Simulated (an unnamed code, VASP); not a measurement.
# Cross-check of GaAs between VASP and the unnamed code

Wanted: the spread between two codes on one cell, functional and k mesh. The cell comes out of the VASP series on this material, whose earlier steps may have relaxed, scaled or displaced it; both programs get it as it stands.

Main program and level: unnamed code; plane waves, with VASP 6.6.1 beside it; relaxation of cell and atoms at PBE and relaxation of cell and atoms at HSE06.

**1. The starting structure**

It takes space group F-43m (No. 216, cubic). Conventional cell: a = 5.747 Å, b = 5.747 Å, c = 5.747 Å, α = 90.00°, β = 90.00°, γ = 90.00°. Nearest to As lie 4 Ga at 2.49 Å. Nearest to Ga lie 4 As at 2.49 Å. Farther neighbours are not listed.

**2. The unnamed code: relaxation of cell and atoms, PBE**

The unnamed code runs on its default PAW (the set named soft_2) files.

The relaxed volume is the usual yardstick between codes: its relative difference is about their pressure difference at one cell divided by the bulk modulus.

File input.yaml:

```yaml
crystal:
  lattice:
    - [0.0, 2.873674235, 2.873674235]
    - [2.873674235, 0.0, 2.873674235]
    - [2.873674235, 2.873674235, 0.0]
  atoms:
    - { symbol: As, position: [0.75, 0.75, 0.75] }
    - { symbol: Ga, position: [0.0, 0.0, 0.0] }
hamiltonian:
  xc: pbe
  pseudopotentials: { kind: paw }
kpoints:
  mp_grid: { grid: [10, 10, 10] }
scf:
  occupations: { method: gaussian, width: 0.03 }
relax:
  f_tol: 0.01
  max_steps: 60
  cell: { stress_tol: 0.05 }
output:
  forces: true
  stress: true
  write_density: true
  write_potential: true
  elf: true
  volumetric_format: npy
```

Command:

```console
> dft run input.yaml --threads 4 --pin off --max-ram 9216MiB --backend cpu --events-out ev --progress --plain --runs-dir out
```

Numbers of over 12 decimals in the logs are rounded to 6 here.

What it wrote:

```text
Engine: dft, aarch64-unknown-linux-gnu
Pseudopotentials: kind: paw
Pseudopotential: As, paw, valence charge 15, recommended cutoff 420 eV (normal), As.paw
Pseudopotential: Ga, paw, valence charge 13, recommended cutoff 420 eV (normal), Ga.paw
Functional definition: PBE
  parameter kappa = 0.804
  parameter beta = 0.066725
  exchange = pbe_x(kappa = kappa, mu = beta*pi^2/3)
  correlation = pbe_c(beta = beta)
Crystal: 2 atoms, lattice volume = 47.462 Å³
Basis set: ecut = 420 eV, 941 PW (Γ), exchange–correlation on 60×60×60 points (8 copies of the dense FFT grid, shifted against one another)
Bands: 18, of which v1, the nominal top of the filled ones, is band 14 counted from 1 (13 counted from 0)
Symmetry: 24 space group operations
Space group: F-43m (ITA 216), of the structure as read, at distance tolerance 3.6e-5 Å
k-points: 47 of 1000 (time reversal used)
Non-local potential: As, projectors of the file, l = 0: 2, l = 1: 2, l = 2: 3, l = 3: 1
Non-local potential: Ga, projectors of the file, l = 0: 2, l = 1: 2, l = 2: 3, l = 3: 1
PAW form: soft (Blöchl's): semilocal exchange-correlation on the pseudo side does not see the compensation charge
PAW one-centre angular grid: As, 590 points (default); XC on 64 Gauss nodes
PAW one-centre angular grid: Ga, 590 points (default); XC on 64 Gauss nodes
Initial density: superposition of atomic densities (neutral atoms: chi_scale 0, normalization atom), corrected by the library's trained network
Initial wavefunctions: pseudopotential atomic-orbital guess
Functional: x = pbe(κ = 0.804, μ = 0.219515), c = pbe(β = 0.066725)
SCF iter   1: F=—  HF=-8639.860675 eV  |F-HF|=—  |Δ(HF+E_count)|=         —  Δρ=1.89e-3  dr2=3.01e-3  ethr=1.77e-3  ⟨swp⟩=6.0  Hψ=4030  notcnv=0
preconditioner: auto → none  [insulator: Δε(μ)=0.143 eV  Ē_g=15.257 eV  σ=0.030 eV  W_gap=1.00  n_scr=14 (ndim 8)  ℏωp=22.9 eV  f_vac=0.104  D(μ)=0.00/eV (n_scr^D=0)  ε∞_Penn≈3.2]
SCF iter   2: F=—  HF=-8639.859628 eV  |F-HF|=—  |Δ(HF+E_count)|=   1.05e-3  Δρ=8.60e-4  dr2=3.58e-4  ethr=1.08e-5  ⟨swp⟩=2.0  Hψ=1833  notcnv=0
SCF iter   3: F=—  HF=-8639.859564 eV  |F-HF|=—  |Δ(HF+E_count)|=   6.39e-5  Δρ=2.92e-4  dr2=5.02e-5  ethr=1.28e-6  ⟨swp⟩=2.0  Hψ=1269  notcnv=0
SCF iter   4: F=—  HF=-8639.859582 eV  |F-HF|=—  |Δ(HF+E_count)|=   1.79e-5  Δρ=1.17e-4  dr2=7.53e-6  ethr=1.79e-7  ⟨swp⟩=2.0  Hψ=1269  notcnv=0
SCF iter   5: F=—  HF=-8639.859590 eV  |F-HF|=—  |Δ(HF+E_count)|=   8.03e-6  Δρ=2.15e-5  dr2=2.04e-7  ethr=2.69e-8  ⟨swp⟩=3.0  Hψ=1274  notcnv=0
SCF iter   6: F=-8639.859591 eV  HF=-8639.859591 eV  |F-HF|=3.13e-9  |Δ(HF+E_count)|=   4.58e-7  Δρ=2.99e-6  dr2=3.93e-9  ethr=3.57e-10  ⟨swp⟩=7.9  Hψ=5156  notcnv=0
SCF 1 converged in 6 iterations: F = -8639.859591 eV  dr2 = 3.93e-9
  greatest PAW one-centre occupation: 0.999 electrons in one spin orbital (limit 2), on the As atom at site 0 (counted from 0), in its partial waves of l = 2
relax step   1: F+E_penalty+E_count = -8639.85959063 eV  Δ(F+E_penalty+E_count) = +0.000e0 eV  max|allowed force component| = 1.110e-16 eV/Å  Δτ_max = 0.0000 Å  P = -0.070 GPa  Ω = 47.462 Å³  (6 SCF iters, dr2 threshold 1.00e-7 eV, accepted)
[...]
relax step   2: F+E_penalty+E_count = -8639.85961170 eV  Δ(F+E_penalty+E_count) = -2.107e-5 eV  max|allowed force component| = 4.077e-17 eV/Å  Δτ_max = 0.0000 Å  P = -0.011 GPa  Ω = 47.415 Å³  energy of the carried Pulay correction = +9.342e-6 eV  (3 SCF iters, dr2 threshold 1.24e-8 eV, accepted)
[...]
relax step   3: F+E_penalty+E_count = -8639.85960513 eV  Δ(F+E_penalty+E_count) = +6.567e-6 eV  max|allowed force component| = 3.209e-17 eV/Å  Δτ_max = 0.0000 Å  P = -0.011 GPa  Ω = 47.415 Å³  stress off target by 1.13e-2 GPa  SCF on the basis re-selected at this cell (its energy is not comparable with the rows above)  (5 SCF iters)
basis re-selected at this cell: Δ(F+E_penalty+E_count) = +6.567e-6 eV, ΔP = -0.000 GPa vs the last step (what re-selecting the basis moved, of the pressure what is left beyond the Pulay correction that the steps carried, after the strain that the cell walked since its last selection, with what the two solves' SCF thresholds leave and, on support functions, any second-order correction that the steps lacked; it is no m [...]
SCF converged after 5 iterations
Free energy (F): -8639.859605 eV
Harris-Foulkes:  -8639.859605 eV  (|F-HF|=0.00e0)
Internal energy: -8639.859605 eV  (E = F + TS)
E sigma→0 (E₀):  -8639.859605 eV
Entropy (-TS):   -0.000000 eV (-0.000 meV/atom)
Fermi energy:    7.624453 eV
--- Per-component energies (eV) ---
  E_band       = -327.445376
  E_kinetic    = 218.182473
  E_local      = -3985.448535  (includes V_loc(G=0)·N_el)
  E_nonlocal   = -245.767606
  E_hartree    = 2001.041142
  E_xc         = -147.830199
  E_vxc        = -136.625113  (∫ρ·V_xc dr)
  E_paw        = -3824.422038  (= ΣΔE_a)
  E_vpaw       = -179.868779  (= ΣTr[D̂ρ^β])
  E_aug_tail   = -0.000108  (compensation charges beyond the density's cutoff)
  E_ewald      = -2655.614733
  E_smearing   = -0.000000  (= −TS)
  E_closure    = 0.000000  (closes the sum)
  Σ components = -8639.859605   (vs F -8639.859605, Δ=0.00e0)
--- Forces (eV/Å), atoms counted from 1 ---
  atom   1  As     0.00000000    -0.00000000    -0.00000000
  atom   2  Ga    -0.00000000     0.00000000     0.00000000
  max |Σ_I F_I| component: 6.07e-17 eV/Å
--- Stress (GPa, compression-positive) ---
       -0.011263       0.000000       0.000000
        0.000000      -0.011263       0.000000
        0.000000       0.000000      -0.011263
  P = ⅓ Tr σ = -0.0113 GPa (-0.113 kbar)
--- Band table (eV; the first three rows and the last of 47) ---
  k-point 0: bands = [... 10 lower, -4.8498, 7.5415, 7.5415, 7.5415, 7.7016, 11.2670, 11.2670, 11.2670]
  k-point 1: bands = [... 10 lower, -4.7405, 5.9762, 7.3951, 7.3951, 8.7775, 11.4740, 11.4877, 11.4877]
  k-point 2: bands = [... 10 lower, -4.4267, 4.2879, 7.0759, 7.0759, 8.9505, 11.9264, 11.9264, 12.5198]
  k-point 46: bands = [... 10 lower, -2.5143, 1.1000, 4.2994, 4.4726, 11.4386, 11.4437, 13.6926, 14.1312]
--- Relaxed structure (2 steps of the walk, 2 accepted, 1 SCFs on fresh bases) ---
  F+E_penalty+E_count = -8639.85960513 eV   max|allowed force component| = 3.209e-17 eV/Å   (the final SCF, on the basis selected at the relaxed cell)
  cell:  # Å, volume = 47.4155 Å³
    - [0, 2.872743, 2.872743]
    - [2.872743, 0, 2.872743]
    - [2.872743, 2.872743, 0]
  atoms:
    - { symbol: As, position: [0.750000, 0.750000, 0.750000] }
    - { symbol: Ga, position: [0, 0, 0] }
```

Elapsed: 3.1 s, on 4 threads of Arm Neoverse V1, shared host; peak memory 0.4 GiB; 11 s of CPU time.

**3. VASP: relaxation of cell and atoms, PBE**

The same cell, functional, mesh and smearing now go to VASP, with its own data sets and cutoff.

Lines of VASP's logs that name or quote its potential files are left out.

File INCAR:

```
SYSTEM = GaAs
PREC = Accurate
ENCUT = 450
EDIFF = 1E-07
NELM = 100
ISMEAR = 0
SIGMA = 0.03
LREAL = .FALSE.
ALGO = Normal
GGA = PE
NBANDS = 15
LORBIT = 11
LWAVE = .FALSE.
LCHARG = .FALSE.
KPAR = 4
IBRION = 2
NSW = 50
ISIF = 3
EDIFFG = -0.002
```

File POSCAR:

```
GaAs
1.0
    0.0000000000      2.8736742350      2.8736742350
    2.8736742350      0.0000000000      2.8736742350
    2.8736742350      2.8736742350      0.0000000000
As Ga
1 1
Direct
    0.7500000000      0.7500000000      0.7500000000
    0.0000000000      0.0000000000      0.0000000000
```

File KPOINTS:

```
Automatic mesh
0
Gamma
10 10 10
0 0 0
```

Potentials, in the order of the species: As and Ga_d (PBE family, release 64).

Command:

```console
> mpirun -np 4 vasp_std
```

What it wrote:

```text
[banner, memory and clock lines left out]
running    4 mpi-ranks, on    1 nodes
 distrk:  each k-point on    1 cores,    4 groups
 distr:  one band on    1 cores,    1 groups

 POSCAR found type information on POSCAR AsGa
 POSCAR found :  2 types and       2 ions
 LDA part: xc-table for (Slater+PW92), standard interpolation
 POSCAR, INCAR and KPOINTS ok, starting setup
 FFT: planning ... GRIDC
 FFT: planning ... GRID_SOFT
 FFT: planning ... GRID
 WAVECAR not read
 entering main loop
       N       E                     dE             d eps       ncg     rms          rms(c)
DAV:   1     0.770583622268E+02    0.77058E+02   -0.83457E+03  1426   0.149E+03
DAV:   2    -0.242919939502E+01   -0.79488E+02   -0.76314E+02  1585   0.290E+02
DAV:   3    -0.833082998598E+01   -0.59016E+01   -0.58804E+01  1704   0.656E+01
DAV:   4    -0.842303757157E+01   -0.92208E-01   -0.92195E-01  1671   0.925E+00
DAV:   5    -0.842449397185E+01   -0.14564E-02   -0.14564E-02  1803   0.102E+00    0.276E+00
DAV:   6    -0.828698267525E+01    0.13751E+00   -0.22192E-01  2135   0.791E+00    0.165E+00
DAV:   7    -0.827048073161E+01    0.16502E-01   -0.58933E-02  1822   0.176E+00    0.556E-01
DAV:   8    -0.827134746120E+01   -0.86673E-03   -0.97824E-03  1725   0.118E+00    0.908E-02
DAV:   9    -0.827173537058E+01   -0.38791E-03   -0.94865E-04  1718   0.403E-01    0.530E-02
DAV:  10    -0.827180238825E+01   -0.67018E-04   -0.68101E-05  1784   0.793E-02    0.288E-02
DAV:  11    -0.827185626878E+01   -0.53881E-04   -0.79963E-05  1536   0.689E-02    0.372E-03
DAV:  12    -0.827185662073E+01   -0.35195E-06   -0.13246E-06  1823   0.156E-02    0.151E-03
DAV:  13    -0.827185704134E+01   -0.42061E-06   -0.55411E-07  1683   0.555E-03    0.607E-04
DAV:  14    -0.827185703601E+01    0.53265E-08   -0.11678E-08  1349   0.130E-03
   1 F= -.82718570E+01 E0= -.82718570E+01  d E =-.827186E+01
[...]
2 F= -.82718591E+01 E0= -.82718591E+01  d E =-.209011E-05
[...]
3 F= -.82718597E+01 E0= -.82718596E+01  d E =-.262396E-05
 curvature:  -0.35 expect dE=-0.217E-05 dE for cont linesearch -0.217E-05
 ZBRENT: interpolating
 opt :   0.9020  next Energy=    -8.271859 (dE=-0.226E-05)
 bond charge predicted
       N       E                     dE             d eps       ncg     rms          rms(c)
DAV:   1    -0.827186328968E+01   -0.35609E-05   -0.45494E-05  1795   0.121E-01    0.110E-02
DAV:   2    -0.827186038253E+01    0.29071E-05   -0.48486E-06  1774   0.465E-02    0.507E-03
DAV:   3    -0.827185956523E+01    0.81730E-06   -0.81698E-07  1760   0.166E-02    0.110E-03
DAV:   4    -0.827185944950E+01    0.11573E-06   -0.63994E-08   803   0.351E-03    0.404E-04
DAV:   5    -0.827185941225E+01    0.37254E-07   -0.89865E-09   754   0.126E-03
   4 F= -.82718594E+01 E0= -.82718593E+01  d E =-.237624E-05
 curvature:  -0.03 expect dE=-0.246E-07 dE for cont linesearch -0.246E-07
 trial: gam= 0.00000 g(F)=  0.638E-45 g(S)=  0.884E-06 ort =-0.270E-05 (trialstep = 0.980E+00)
 search vector abs. value=  0.884E-06
 reached required accuracy - stopping structural energy minimisation
```

Parts of OUTCAR (step 3):

```text
ion  position               nearest neighbor table
   1  0.750  0.750  0.750-   2 2.49   2 2.49   2 2.49   2 2.49
   2  0.000  0.000  0.000-   1 2.49   1 2.49   1 2.49   1 2.49

  LATTYP: Found a face centered cubic cell.
 ALAT       =     5.7473484700

 Subroutine GETGRP returns: Found 24 space group operations
 (whereof 24 operations were pure point group operations)

The static configuration has the point symmetry T_d .

 Found     47 irreducible k-points:

   k-points           NKPTS =     47   k-points in BZ     NKDIM =     47   number of bands    NBANDS=     15

   dimension x,y,z NGX =    28 NGY =   28 NGZ =   28
   dimension x,y,z NGXF=    56 NGYF=   56 NGZF=   56

   ENCUT  =  450.0 eV  33.07 Ry    5.75 a.u.   7.03  7.03  7.03*2*pi/ulx,y,z

   NELECT =      18.0000    total number of electrons

 k-points in reciprocal lattice and weights: Automatic mesh
   0.00000000  0.00000000  0.00000000       0.001
   0.10000000  0.00000000  0.00000000       0.008
   0.20000000  0.00000000  0.00000000       0.008
   0.30000000  0.00000000  0.00000000       0.008
   0.40000000  0.00000000  0.00000000       0.008
   0.50000000  0.00000000  0.00000000       0.004
   0.10000000  0.10000000  0.00000000       0.006
   0.20000000  0.10000000  0.00000000       0.024
   0.30000000  0.10000000  0.00000000       0.024
[...]
-0.30000000  0.40000000  0.20000000       0.024
  -0.30000000  0.50000000  0.20000000       0.012

 average (electrostatic) potential at core
       1 -50.7486       2 -66.7880

 E-fermi :   3.5524

 k-point     1 :       0.0000    0.0000    0.0000
  band No.  band energies     occupation
    ...
      5     -11.1843      2.00000
      6      -8.9048      2.00000
      7       3.4755      1.99971
      8       3.4755      1.99971
      9       3.4755      1.99971
     10       3.6231      0.00086
     11       7.1861      0.00000
     12       7.1861      0.00000
     13       7.1861      0.00000
     14      10.9088      0.00000
    ...

 k-point     2 :       0.1000    0.0000    0.0000
  band No.  band energies     occupation
    ...
      5     -11.1844      2.00000
      6      -8.7958      2.00000
      7       1.9062      2.00000
      8       3.3289      2.00000
      9       3.3289      2.00000
     10       4.7017      0.00000
     11       7.3953      0.00000
     12       7.4066      0.00000
     13       7.4066      0.00000
     14      11.5316      0.00000
    ...

 k-point     3 :       0.2000    0.0000    0.0000
  band No.  band energies     occupation
    ...
      5     -11.1843      2.00000
      6      -8.4828      2.00000
      7       0.2193      2.00000
      8       3.0096      2.00000
      9       3.0096      2.00000
     10       4.8727      0.00000
     11       7.8447      0.00000
     12       7.8447      0.00000
     13       8.4428      0.00000
     14      12.3694      0.00000
    ...

  Total       -0.0034946     -0.0034946     -0.0034946      0.0000000      0.0000000     -0.0000000
  in kB       -0.1178872     -0.1178872     -0.1178872      0.0000000      0.0000000     -0.0000000
  external PRESSURE =      -0.1178872 kB  Pullay stress =       0.0000000 kB

  energy-cutoff  :      450.00
  volume of cell :       47.49
      direct lattice vectors                 reciprocal lattice vectors
    -0.000000000  2.874342721  2.874342721    -0.173952812  0.173952812  0.173952812
     2.874342721  0.000000000  2.874342721     0.173952812 -0.173952812  0.173952812
     2.874342721  2.874342721  0.000000000     0.173952812  0.173952812 -0.173952812

 POSITION                                       TOTAL-FORCE (eV/Angst)
 -----------------------------------------------------------------------------------
      4.31151      4.31151      4.31151         0.000000      0.000000      0.000000
      5.74869      5.74869      5.74869        -0.000000     -0.000000     -0.000000
 -----------------------------------------------------------------------------------
    total drift:                               -0.000003     -0.000003     -0.000003

  FREE ENERGIE OF THE ION-ELECTRON SYSTEM (eV)
  ---------------------------------------------------
  free  energy   TOTEN  =        -8.2718594122 eV

  energy  without entropy=       -8.2718592761  energy(sigma->0) =       -8.27185934

 reached required accuracy - stopping structural energy minimisation

 total charge
# of ion       s       p       d       tot
------------------------------------------
    1        1.214   1.562   0.028   2.804
    2        0.883   0.753   9.986  11.622
--------------------------------------------------
tot          2.098   2.316  10.013  14.426

[... 3 further parts left out ...]
```

CONTCAR:

```
GaAs
   1.00000000000000
    -0.0000000000000000    2.8743427207781647    2.8743427207781647
     2.8743427207781647    0.0000000000000000    2.8743427207781647
     2.8743427207781647    2.8743427207781647    0.0000000000000000
  As              Ga
     1     1
Direct
     0.7500000000000000    0.7500000000000000    0.7500000000000000
     1.0000000000000000    1.0000000000000000    1.0000000000000000
```

The gap is read on the k-mesh alone, so it is an upper bound where the band edges lie off the mesh. The run keeps the 24 symmetry operations of its start, so it cannot find a distortion of lower symmetry.

**4. Side by side**

Known differences besides the PAW data sets themselves: both relaxations stop at a tolerance, which leaves soft axes loose, and VASP keeps its plane-wave basis; the data sets hold 28 valence electrons in the unnamed code (default PAW (the set named soft_2) files) and 18 in VASP; the cutoff is 420 eV in the unnamed code and 450 eV in VASP; VASP leaves aspherical gradient terms in its spheres out (LASPH is not set), the unnamed code keeps them; the unnamed code adds a Pulay correction to the stress that steers its cell, VASP none. Total energies have different zeros and are not compared.

Both answers:

| quantity | unnamed code | VASP | difference |
| --- | --- | --- | --- |
| volume (Å³) | 47.42 | 47.49 | -0.17 % |
| edge a after relaxation, in the typed setting (Å) | 4.063 | 4.065 | -0.05 % |

The walks stopped with -0.01 GPa left in the unnamed code and -0.01 GPa in VASP; each walk ends within a tolerance, so the volume difference is uncertain by about these residues over the bulk modulus, most in soft cells.

(Part 1 of 2 ends here.)

[Lines on the potential files, build, host, timing and source positions are cut from VASP's logs without a mark.]

[Logs are printed without paths, hosts, clocks, repeated set-up lines and the standing remarks that a program may print on its own settings, such as how far it seeks lower states.]

[Hosts, paths, dates, database ids (printed as entryN), source tags and the programs' standing remarks are cut or masked in the printed files.]
